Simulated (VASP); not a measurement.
# C61N2 (a cell with a defect) (H2 (N-V-N)- centre in diamond) in VASP: single point with HSE06

Aim: the single point of C61N2 (a cell with a defect) (H2 (N-V-N)- centre in diamond) with HSE06.

Program: VASP 6.6.1. These are calculated values, not measurements. Logs are shortened: lines on timing, memory, paths and dates and some standing lists are left out, and cuts for length are marked.

### 1 The cell of the first run

The cell holds a defect, 63 atoms: a = 7.143 Å, b = 7.143 Å, c = 7.143 Å, α = 90.00°, β = 90.00°, γ = 90.00°.

### 2 Single point, HSE06, collinear spin

POSCAR

```
C61N2
1.0
    7.1431635100      0.0000000000      0.0000000000
    0.0000000000      7.1431635100      0.0000000000
    0.0000000000      0.0000000000      7.1431635100
C N
61 2
Direct
   -0.0011864830     -0.0016801670      0.2501745490
   -0.0011902350      0.2498222500     -0.0013286980
    0.2503415670     -0.0016432260     -0.0012930950
    0.1257113570      0.1257510720      0.3691276870
    0.1257112080      0.3687753850      0.1261053070
    0.3693506240      0.1254869160      0.1258393320
    0.0003664450      0.0006847850      0.7494358160
    0.0028535380      0.2527257560      0.4973954280
    0.2515486620      0.0025416850      0.4977373790
    0.2515494750      0.2523838370      0.7475761510
    0.1251536630      0.1256278790      0.8733070830
    0.1257129010      0.3809917360      0.6243654120
    0.3773173780      0.1289550360      0.6211659930
    0.3751393770      0.3748844360      0.8752382840
    0.0028512330      0.4970397420      0.2530795970
    0.0003626690      0.7490841530      0.0010373770
    0.2515462350      0.4973836280      0.0028946190
    0.2515455090      0.7472266620      0.2527360650
    0.1257096890      0.6240152390      0.3813461680
    0.1251528520      0.8729531150      0.1259819170
    0.3773151270      0.6208140600      0.1293096310
    0.3751393050      0.8748853990      0.3752372290
   -0.0011888350      0.4999460760      0.7518002100
   -0.0011876770      0.7514471380      0.5002978570
    0.2503407750      0.7514149060      0.7517680820
    0.1251526690      0.6241401740      0.8771656620
    0.1251518960      0.8768153630      0.6244923820
    0.3693486770      0.6242820120      0.6246348750
    0.3751633350      0.8748868340      0.8752366380
    0.4980571730      0.0019347990      0.2515732640
    0.4980585600      0.2512211990      0.0022851950
    0.7491622500      0.0000369850      0.0003886350
    0.7494844310      0.2500029170      0.2503582810
    0.6243566180      0.1265147620      0.3772333500
    0.6243532950      0.3768810460      0.1268677180
    0.8740310810      0.1246557400      0.1250047950
    0.8747346870      0.3748828930      0.3752361570
    0.4992915670     -0.0004676060      0.7505881480
    0.5121904070      0.2419359880      0.5081847010
    0.7513606010     -0.0013430860      0.4990720390
    0.7513597970      0.2510494570      0.7514624290
    0.6240196840      0.1251494190      0.8759998330
    0.6243537120      0.3728873900      0.6236079750
    0.8763447510      0.1256747770      0.6244494490
    0.8753646480      0.3748852630      0.8752359130
    0.5121946630      0.5078405670      0.2422813050
    0.4992902160      0.7502403970     -0.0001181000
    0.7513618410      0.4987183610     -0.0009901960
    0.7513598200      0.7511132100      0.2514024280
    0.6243520880      0.6232546400      0.3732440170
    0.6240179030      0.8756485800      0.1255030960
    0.8763423050      0.6240954240      0.1260251930
    0.8753621890      0.8748852620      0.3752346880
    0.4980599450      0.4985484980      0.7481916830
    0.4980576690      0.7478345410      0.4989008800
    0.7494835960      0.4997656980      0.5001172640
    0.7491636200      0.7497332710      0.7500851150
    0.6240177370      0.6246200250      0.8744721850
    0.6240204670      0.8741221100      0.6249715560
    0.8740302540      0.6251140800      0.6254648530
    0.8747020530      0.8748842640      0.8752374980
    0.2376986390      0.2374554180      0.2378045510
    0.2376988120      0.5123155870      0.5126677310
```

INCAR.step1

```
  ALGO = Normal
  EDIFF = 1E-5
  ENCUT = 520
  GGA = PE
  ISIF = 2
  ISMEAR = -1
  ISPIN = 2
  LASPH = True
  LCHARG = False
  LORBIT = 11
  LREAL = Auto
  LUSENCCL = False
  LWAVE = True
  MAGMOM = 0 0 0 0 0 0 0 0 0 0 0 0 0 0 0 0 0 0 0 0 0 0 0 0 0 0 0 0 0.01 0 0 0 0.01 -0.01 -0.01 0 0 0.02 0.22 0.02 0.02 0 -0.01 0 0 0.22 0.02 0.02 0.02 -0.01 0 0 0 0 0 0.01 0 0 0 0 0 0 0
  NBANDS = 168
  NELECT = 255.0
  NELM = 150
  NUPDOWN = 1.0
  PREC = Accurate
  SIGMA = 0.01
```

INCAR.step2

```
  ALGO = Normal
  EDIFF = 1E-6
  ENCUT = 520
  GGA = PE
  HFSCREEN = 0.2079
  ISIF = 2
  ISMEAR = -1
  ISPIN = 2
  ISTART = 1
  LASPH = True
  LCHARG = False
  LHFCALC = True
  LORBIT = 11
  LREAL = Auto
  LUSENCCL = False
  LWAVE = False
  MAGMOM = 0 0 0 0 0 0 0 0 0 0 0 0 0 0 0 0 0 0 0 0 0 0 0 0 0 0 0 0 0.01 0 0 0 0.01 -0.01 -0.01 0 0 0.02 0.22 0.02 0.02 0 -0.01 0 0 0.22 0.02 0.02 0.02 -0.01 0 0 0 0 0 0.01 0 0 0 0 0 0 0
  NBANDS = 168
  NELECT = 255.0
  NELM = 150
  NUPDOWN = 1.0
  PREC = Accurate
  PRECFOCK = Fast
  SIGMA = 0.01
```

KPOINTS

```
k-points
0
Gamma
  1 1 1
```

Potentials or basis: VASP PAW PBE potentials, release 64 (C, N).

On the command line:

```
$ cat potpaw_PBE.64/C/POTCAR potpaw_PBE.64/N/POTCAR > POTCAR
$ cp INCAR.step1 INCAR
$ mpirun -np 1 vasp_gam > vasp.out
$ cp INCAR.step2 INCAR
$ mpirun -np 1 vasp_gam > vasp.out
```

OUTCAR:

```text
EDIFF = 1E-6
   ENCUT = 520
   GGA = PE
   HFSCREEN = 0.2079
   ISIF = 2
   ISMEAR = -1
   ISPIN = 2
   ISTART = 1
   LASPH = True
   LHFCALC = True
   LORBIT = 11
   LREAL = Auto
   NELECT = 255.0
   NELM = 150
   NUPDOWN = 1.0
   PREC = Accurate
   PRECFOCK = Fast

 ion  position               nearest neighbor table
   1  0.999  0.998  0.250-  53 1.53   4 1.54  20 1.55  36 1.55
   2  0.999  0.250  0.999-  45 1.53   5 1.54  11 1.55  36 1.55
   3  0.250  0.998  0.999-  29 1.53   6 1.54  11 1.56  20 1.56
   4  0.126  0.126  0.369-  62 1.47   1 1.54   9 1.56   8 1.56
   5  0.126  0.369  0.126-  62 1.47   2 1.54  17 1.56  15 1.56
   6  0.369  0.125  0.126-  62 1.47   3 1.54  30 1.56  31 1.56
[... 43 lines left out ...]
  50  0.624  0.623  0.373-  46 1.48  56 1.55  55 1.55  49 1.55
  51  0.624  0.876  0.126-  32 1.55  47 1.55  49 1.56  30 1.56
  52  0.876  0.624  0.126-  16 1.54  48 1.56  49 1.56  15 1.57
  53  0.875  0.875  0.375-  49 1.53  40 1.53   1 1.53  24 1.53
  54  0.498  0.499  0.748-  14 1.54  43 1.55  28 1.56  58 1.56
  55  0.498  0.748  0.499-  22 1.54  50 1.55  28 1.56  59 1.56
  56  0.749  0.500  0.500-  37 1.55  60 1.55  50 1.55  43 1.55
  57  0.749  0.750  0.750-  60 1.54  59 1.55  58 1.55  61 1.55
  58  0.624  0.625  0.874-  57 1.55  47 1.55  48 1.56  54 1.56
  59  0.624  0.874  0.625-  57 1.55  38 1.55  40 1.56  55 1.56
  60  0.874  0.625  0.625-  57 1.54  56 1.55  24 1.55  23 1.55
  61  0.875  0.875  0.875-  57 1.55  32 1.55  16 1.56   7 1.56
  62  0.238  0.237  0.238-   5 1.47   4 1.47   6 1.47
  63  0.238  0.512  0.513-  12 1.47  19 1.47  28 1.47

  LATTYP: Found a simple cubic cell.
 ALAT       =     7.1431635100

  Lattice vectors:

 A1 = (   7.1431635100,   0.0000000000,   0.0000000000)
 A2 = (   0.0000000000,   7.1431635100,   0.0000000000)
 A3 = (   0.0000000000,   0.0000000000,   7.1431635100)

Analysis of symmetry for initial positions (statically):
=====================================================================
 Subroutine PRICEL returns:
 Original cell was already a primitive cell.

 Routine SETGRP: Setting up the symmetry group for a
 simple cubic supercell.

 Subroutine GETGRP returns: Found  4 space group operations
 (whereof  1 operations were pure point group operations)
 out of a pool of 48 trial point group operations.

The static configuration has the point symmetry C_1 .
 The point group associated with its full space group is C_2v.

Analysis of symmetry for dynamics (positions and initial velocities):
=====================================================================
 Subroutine PRICEL returns:
 Original cell was already a primitive cell.

[... 272 lines left out ...]
  ---------------------------------------------------
  free energy    TOTEN  =      -642.04834678 eV

  energy without entropy =     -642.04834678  energy(sigma->0) =     -642.04834678

 E-fermi :  11.1155     XC(G=0): -10.7404

 val. band max:       10.8671261236   @ k =   0.0000   0.0000   0.0000
 cond. band min:      13.0668021428   @ k =   0.0000   0.0000   0.0000
 fundamental gap:      2.1996760192
 Fermi energy:        11.1154968891

 spin component 1

 k-point     1 :       0.0000    0.0000    0.0000
  band No.  band energies     occupation
      1     -14.9325      1.00000
      2     -13.3120      1.00000
      3     -12.9402      1.00000
      4     -12.3509      1.00000
      5     -12.3356      1.00000
      6     -12.1748      1.00000
[... 131 lines left out ...]
    138      14.9364      0.00000
    139      14.9838      0.00000
 Fermi energy:        11.1154968891

 spin component 2

 k-point     1 :       0.0000    0.0000    0.0000
  band No.  band energies     occupation
      1     -14.9202      1.00000
      2     -13.3083      1.00000
      3     -12.9289      1.00000
      4     -12.3406      1.00000
      5     -12.3254      1.00000
      6     -12.1384      1.00000
[... 131 lines left out ...]
    138      14.9462      0.00000
    139      15.0155      0.00000
 [bands above 139 left out]

------------------------ aborting loop because EDIFF is reached ----------------------------------------

  FORCE on cell =-STRESS in cart. coord.  units (eV):
  Direction    XX          YY          ZZ          XY          YZ          ZX
  --------------------------------------------------------------------------------------
  -------------------------------------------------------------------------------------
  Total       -0.6624488     -5.5650207     -5.5650207      0.0000000      5.7317768      0.0000000
  in kB       -2.9119984    -24.4627679    -24.4627679      0.0000000     25.1957958      0.0000000
  external PRESSURE =     -17.2791781 kB  Pullay stress =       0.0000000 kB

 VOLUME and BASIS-vectors are now :
 -----------------------------------------------------------------------------
  energy-cutoff  :      520.00
  volume of cell :      364.48
      direct lattice vectors                 reciprocal lattice vectors
     7.143163510  0.000000000  0.000000000     0.139993995  0.000000000  0.000000000
     0.000000000  7.143163510  0.000000000     0.000000000  0.139993995  0.000000000
     0.000000000  0.000000000  7.143163510     0.000000000  0.000000000  0.139993995

 POSITION                                       TOTAL-FORCE (eV/Angst)
 -----------------------------------------------------------------------------------
      7.13469      7.13116      1.78704         0.012052      0.026538     -0.001085
      7.13466      1.78452      7.13367         0.012052     -0.001085      0.026538
      1.78823      7.13143      7.13393        -0.016404      0.021523      0.021523
      0.89798      0.89826      2.63674         0.015848      0.011038     -0.036450
      0.89798      2.63422      0.90079         0.015848     -0.036450      0.011038
      2.63833      0.89637      0.89889        -0.022727      0.009541      0.009541
[... 55 lines left out ...]
      1.69792      1.69618      1.69868        -0.154941     -0.130388     -0.130388
      1.69792      3.65955      3.66207        -0.154941      0.130388      0.130388
 -----------------------------------------------------------------------------------
    total drift:                               -0.037836      0.001452     -0.001049

  FREE ENERGIE OF THE ION-ELECTRON SYSTEM (eV)
  ---------------------------------------------------
  free  energy   TOTEN  =      -642.0483467760 eV

  energy  without entropy=     -642.0483467760  energy(sigma->0) =     -642.04834678

 total charge

# of ion       s       p       d       tot
------------------------------------------
    1        0.833   1.762   0.000   2.595
    2        0.833   1.762   0.000   2.595
    3        0.831   1.756   0.000   2.587
    4        0.823   1.714   0.000   2.538
    5        0.823   1.714   0.000   2.538
    6        0.823   1.712   0.000   2.535
[... 55 lines left out ...]
   62        1.206   2.732   0.000   3.937
   63        1.206   2.732   0.000   3.937
--------------------------------------------------
tot         52.983 112.036   0.000 165.019

 magnetization (x)

# of ion       s       p       d       tot
------------------------------------------
    1        0.000   0.003   0.000   0.003
    2        0.000   0.003   0.000   0.003
    3       -0.000  -0.000   0.000  -0.000
    4       -0.000  -0.000   0.000  -0.000
    5       -0.000  -0.000   0.000  -0.000
    6       -0.000  -0.001   0.000  -0.001
[... 55 lines left out ...]
   62       -0.001   0.003   0.000   0.001
   63       -0.001   0.003   0.000   0.001
--------------------------------------------------
tot          0.070   0.580   0.000   0.650
```

Wall time 10 min (1 × NVIDIA H100 80GB with 1 thread of AMD EPYC 7R13 (Zen 3), shared host); peak memory 1.4 GiB.

What came out:

```
Free energy                                           : -642.0483 eV
Largest force                                         : 0.241 eV/Å
Net moment                                            : 1.00 μB per cell
Site moments                                          : C +0.00, -0.00, -0.01, +0.01, +0.02, +0.27; N +0.00 μB
Valence electrons inside the program's atomic spheres : C 2.60, 2.59, 2.54, 2.57, 2.58, 2.61, 2.56; N 3.94
```

Forces on the atoms (eV/Å):
```
C    0.012  0.027 -0.001
C    0.012 -0.001  0.027
C   -0.016  0.022  0.022
C    0.016  0.011 -0.036
C    0.016 -0.036  0.011
C   -0.023  0.010  0.010
C   -0.007 -0.004  0.004
C   -0.009 -0.007  0.007
C   -0.007  0.014 -0.012
C   -0.007  0.012 -0.014
C   -0.001 -0.009  0.014
C    0.016  0.036 -0.011
C   -0.030 -0.100  0.100
C   -0.001  0.000  0.000
C   -0.009  0.007 -0.007
C   -0.007  0.004 -0.004
C   -0.007 -0.012  0.014
C   -0.007 -0.014  0.012
C    0.016 -0.011  0.036
C   -0.001  0.014 -0.009
C   -0.030  0.100 -0.100
C   -0.001  0.000  0.000
C    0.012  0.001 -0.027
C    0.012 -0.027  0.001
C   -0.016 -0.022 -0.022
C   -0.001  0.009 -0.014
C   -0.001 -0.014  0.009
C   -0.023 -0.010 -0.010
C    0.031  0.000  0.000
C    0.000  0.015 -0.011
C    0.000 -0.011  0.015
C   -0.001 -0.001 -0.001
C   -0.034  0.008  0.008
C    0.105 -0.092 -0.024
C    0.105 -0.024 -0.092
C    0.023 -0.009 -0.009
C    0.021  0.000  0.000
C   -0.025  0.026 -0.026
C    0.010  0.064 -0.064
C   -0.029  0.017 -0.025
C   -0.029  0.025 -0.017
C    0.020 -0.002  0.001
C    0.105  0.024  0.092
C    0.001 -0.002  0.002
C    0.005  0.000  0.000
C    0.010 -0.064  0.064
C   -0.025 -0.026  0.026
C   -0.029 -0.025  0.017
C   -0.029 -0.017  0.025
C    0.105  0.092  0.024
C    0.020  0.001 -0.002
C    0.001  0.002 -0.002
C    0.005  0.000  0.000
C    0.000  0.011 -0.015
C    0.000 -0.015  0.011
C   -0.034 -0.008 -0.008
C   -0.001  0.001  0.001
C    0.020  0.002 -0.001
C    0.020 -0.001  0.002
C    0.023  0.009  0.009
C    0.014  0.000  0.000
N   -0.155 -0.130 -0.130
N   -0.155  0.130  0.130
```

Caveat: the k points lie up to 0.88 Å⁻¹ apart; the cell carries a net charge on a neutralising background, which shifts energy and pressure; the cell is charged against a uniform background, so pressure and absolute levels hang on convention; the PAW data sets were made with another functional, which shifts forces and pressure a little; the total moment is fixed, so each spin has its own Fermi level.
